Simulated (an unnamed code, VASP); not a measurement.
# BP in two plane-wave programs, part 2 of 2

One calculation is typed for both programs; each brings its own data sets. How far apart do they land? Of the first pair: The structure shown is the end of the unnamed-code relaxation below.

VASP 6.6.1 and the unnamed code.

So far. Step 3 (VASP: single point, PBE, cell relaxed in part, pair 1): The run ends at a pressure of 5.23 GPa.

### Step 6. VASP: single point, PBE, cell relaxed in part, pair 2 (continued)

Level of this step: PBE; plane waves and PAW (B, P) (VASP).

Numbers of over 12 decimals in the logs are rounded to 6 here.

From OUTCAR (step 6):

```text
  Total       -0.5773598     -0.5773598     -0.0296108      0.0000000      0.0000000     -0.0000000
  in kB      -38.7179723    -38.7179723     -1.9857124      0.0000000      0.0000000     -0.0000000
  external PRESSURE =     -26.4738857 kB  Pullay stress =       0.0000000 kB

 POSITION                                       TOTAL-FORCE (eV/Angst)
 -----------------------------------------------------------------------------------
      0.00000      0.00000      0.00000         0.000000     -0.000000      0.000000
      3.44527      3.44527      3.39658        -0.000000      0.000000      0.000000
 -----------------------------------------------------------------------------------
    total drift:                               -0.000000     -0.000000     -0.000000

  FREE ENERGIE OF THE ION-ELECTRON SYSTEM (eV)
  ---------------------------------------------------
  free  energy   TOTEN  =       -12.9250461890 eV

  energy  without entropy=      -12.9250461890  energy(sigma->0) =      -12.92504619

[... 1 part as in an earlier step ...]

[... 2 further parts left out ...]
[key lines of the parts left out:]
E-fermi :   7.7894
```

The run ends at a pressure of -2.65 GPa.

### Step 7. Comparison

The two programs side by side:

```csv
quantity,unnamed code,VASP,difference
pressure (GPa),-2.45,-2.65,+0.20
gap on the k mesh (eV),1.061,1.057,+0.004
```

A gap on the mesh is an upper bound, since the band edges may lie between its points.

### Step 8. The unnamed code: relaxation, PBE

The two programs are compared at the cell with which this relaxation starts, whose forces are those of its first step. The cell compared in this pair holds 21.81 Å³, against 23.89 Å³ for the pair before.

The structure compared here is the start of the unnamed-code relaxation; VASP solves that cell, so the two are compared at the walk's first step.

Input file input.yaml:

```yaml
crystal:
  lattice:
    - [0.0700576861, 2.2531989345, 2.2531989345]
    - [2.2531989345, 0.0700576861, 2.2531989345]
    - [2.2531989345, 2.2531989345, 0.0700576861]
  atoms:
    - { symbol: B, position: [-0.0011381211, -0.0011381211, -0.0011381211] }
    - { symbol: P, position: [0.7511381211, 0.7511381211, 0.7511381211] }
  conventional_axes: [[-1, 1, 0], [0, -1, 1], [1, 1, 1]]
kpoints:
  mp_grid: { grid: [12, 12, 12] }
hamiltonian:
  xc: pbe
  pseudopotentials: { kind: paw, paw: { folder: soft_1 } }
scf:
  occupations: { method: gaussian, width: 0.02 }
output:
  forces: true
  stress: true
  eigenvalues: true
relax:
  adjacent_minimum: "off"
  f_tol: 0.001
  max_steps: 60
  cell: { stress_tol: 0.01, fix: [a, b, gamma] }
```

Launch:

```
$ dft run input.yaml --threads 4 --pin off --max-ram 10240MiB --backend cpu --events-out ev --progress --plain --runs-dir out
```

Log:

```text
[...]
Crystal: 2 atoms, lattice volume = 21.812 Å³
Basis set: ecut = 420 eV, 423 PW (Γ), exchange–correlation on 48×48×48 points (8 copies of the dense FFT grid, shifted against one another)
Bands: 8, of which v1, the nominal top of the filled ones, is band 4 counted from 1 (3 counted from 0)
Symmetry: 6 space group operations
[...]
k-points: 189 of 1728 (time reversal used)
[...]
--- Band table (eV; the first three rows and the last of 189) ---
[...]
--- Relaxed structure (4 steps of the walk, 4 accepted, 1 SCFs on fresh bases) ---
[...]
cell:  # Å, volume = 21.8613 Å³
    - [0.073515, 2.256656, 2.256656]
    - [2.256656, 0.073515, 2.256656]
    - [2.256656, 2.256656, 0.073515]
  atoms:
    - { symbol: B, position: [-0.00158726, -0.00158726, -0.00158726] }
    - { symbol: P, position: [0.751587, 0.751587, 0.751587] }
[key lines of the parts left out:]
SCF converged after 4 iterations
Free energy (F): -912.335208 eV
Fermi energy:    10.762054 eV
P = ⅓ Tr σ = 13.8435 GPa (138.435 kbar)
```

It took 5.3 s on 4 threads of Arm Neoverse V2, shared host; peak memory 0.34 GiB.

### Step 9. VASP: single point, PBE, start cell, pair 3

The same cell, functional, mesh and smearing now go to VASP, with its own data sets.

Input file INCAR:

```
SYSTEM = BP
PREC = Accurate
ENCUT = 420
EDIFF = 1E-06
NELM = 120
ISMEAR = 0
SIGMA = 0.02
LREAL = .FALSE.
ALGO = Normal
GGA = PE
NBANDS = 10
LORBIT = 11
LWAVE = .FALSE.
LCHARG = .FALSE.
ISIF = 2
LASPH = .TRUE.
GGA_COMPAT = .FALSE.
EFERMI = MIDGAP
```

Input file POSCAR:

```
BP
1.0
    0.0700580000      2.2531990000      2.2531990000
    2.2531990000      0.0700580000      2.2531990000
    2.2531990000      2.2531990000      0.0700580000
B P
1 1
Direct
    0.9988617830      0.9988617830      0.9988617830
    0.7511379985      0.7511379985      0.7511379985
```

Input file KPOINTS:

```
Automatic mesh
0
Gamma
12 12 12
0 0 0
```

PAW data sets: B and P (PBE family, release 64).

Launch:

```
$ mpirun -np 1 vasp_std
```

Log:

```text
[... set-up lines as in an earlier step ...]
 entering main loop
       N       E                     dE             d eps       ncg     rms          rms(c)
DAV:   1     0.587974348208E+01    0.58797E+01   -0.36218E+03  3820   0.617E+02
DAV:   2    -0.132641764171E+02   -0.19144E+02   -0.18348E+02  5290   0.102E+02
DAV:   3    -0.136868663921E+02   -0.42269E+00   -0.42204E+00  4626   0.139E+01
DAV:   4    -0.136883642478E+02   -0.14979E-02   -0.14977E-02  4534   0.957E-01
[...]
DAV:  11    -0.128188100784E+02   -0.72344E-05   -0.82344E-06  4932   0.215E-02    0.300E-02
DAV:  12    -0.128188115040E+02   -0.14255E-05   -0.28793E-06  4340   0.108E-02    0.518E-03
DAV:  13    -0.128188114923E+02    0.11619E-07   -0.12941E-07  2054   0.259E-03
   1 F= -.12818811E+02 E0= -.12818811E+02  d E =0.000000E+00
```

Parts of OUTCAR (step 9):

```text
  Total        1.9263050      1.9263050      1.9263050     -0.9329469     -0.9329469     -0.9329469
  in kB      141.4955495    141.4955495    141.4955495    -68.5290402    -68.5290402    -68.5290402
  external PRESSURE =     141.4955495 kB  Pullay stress =       0.0000000 kB

 POSITION                                       TOTAL-FORCE (eV/Angst)
 -----------------------------------------------------------------------------------
      4.57125      4.57125      4.57125        -0.071674     -0.071674     -0.071674
      3.43755      3.43755      3.43755         0.071674      0.071674      0.071674
 -----------------------------------------------------------------------------------
    total drift:                               -0.000007     -0.000007     -0.000007

  FREE ENERGIE OF THE ION-ELECTRON SYSTEM (eV)
  ---------------------------------------------------
  free  energy   TOTEN  =       -12.8188114923 eV

  energy  without entropy=      -12.8188114923  energy(sigma->0) =      -12.81881149

[... 3 further parts left out ...]
[key lines of the parts left out:]
E-fermi :   8.8437
```

The run ends at a pressure of 14.15 GPa, with forces up to 0.12 eV/Å.

### Step 10. Comparison

Forces (eV/Å; atoms numbered as in POSCAR):

```csv
atom,"unnamed code x, y, z","VASP x, y, z"
B1,"-0.074, -0.074, -0.074","-0.072, -0.072, -0.072"
P2,"0.074, 0.074, 0.074","0.072, 0.072, 0.072"
```

The forces differ by 1.9 meV/Å r.m.s., which is 2.6 % of the r.m.s. force of 0.072 eV/Å (both taken over all components).

### Step 11. What came out

```yaml
difference_in_gap_on_the_k_mesh_single_point_pbe_cell_relaxed_in_part_pair_1: 0.0047 eV
difference_in_gap_on_the_k_mesh_single_point_pbe_cell_relaxed_in_part_pair_2: 0.0040 eV
r_m_s_force_difference_single_point_pbe_start_cell_pair_3: 1.9 meV/Å
```

In words: The r.m.s. force difference is 1.9 meV/Å (single point, PBE, start cell, pair 3), within the 12 meV/Å picked in this series as the mark of a large difference. 6 further pairs of this series are not shown here. How closely two codes agree says nothing of how well the functional describes the real material.

[Lines on the potential files, build, host, timing and source positions are cut from VASP's logs without a mark.]

[Logs are printed without paths, hosts, clocks, repeated set-up lines and the standing remarks that a program may print on its own settings, such as how far it seeks lower states.]

[Hosts, paths, dates, database ids (printed as entryN), source tags and the programs' standing remarks are cut or masked in the printed files.]

[VASP runs that did not converge can be left out without a line of their own.]
